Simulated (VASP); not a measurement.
## LaAs: single point with PBE

The system is LaAs.

```xyz
2
Lattice="3.9012 0.0000 0.0000 0.0000 3.9012 0.0000 0.0000 0.0000 3.3887" Properties=species:S:1:pos:R:3 pbc="T T T"
La    0.0000    0.0000    0.0000
As    1.9506    1.9506    1.6944
```

The cell comes from a database or a generator and needn't be the stable form of this composition.

| Quantity | Value |
| --- | --- |
| Program | VASP 6.6.1 |
| Task | single point |
| Functional | PBE |
| Potentials or basis | VASP PAW PBE potentials, release 64 (La_GW, As_GW) |
| Cutoff | 450 eV |
| k mesh | 5 × 5 × 5 |
| Occupations | gaussian, width 0.02 eV |
| Spin | no spin polarisation |

The pressure is -0.2 GPa. The band gap on the k mesh is none (metal or under the smearing width).

Stress tensor (GPa, compression positive):
```
 0.53  0.00  0.00
 0.00  0.53  0.00
 0.00  0.00 -1.62
```

Levels at points of the mesh, in eV from the Fermi level:
```csv
k point,band 4,band 5,band 6,band 7,band 8,band 9,band 10,band 11,band 12
"(0.00, 0.00, 0.00)",-15.69,-11.02,-0.93,-0.83,-0.43,-0.43,1.04,1.89,1.90
```

Run time: 6.7 s on 1 thread of Intel(R) Xeon(R) 6975P-C (Granite Rapids) (shared host), peak memory 0.16 GiB.

Caveat: the k mesh is coarse (spacing up to 0.37 Å⁻¹), so the values aren't converged. Spin-orbit coupling is left out, which matters for the levels of La.
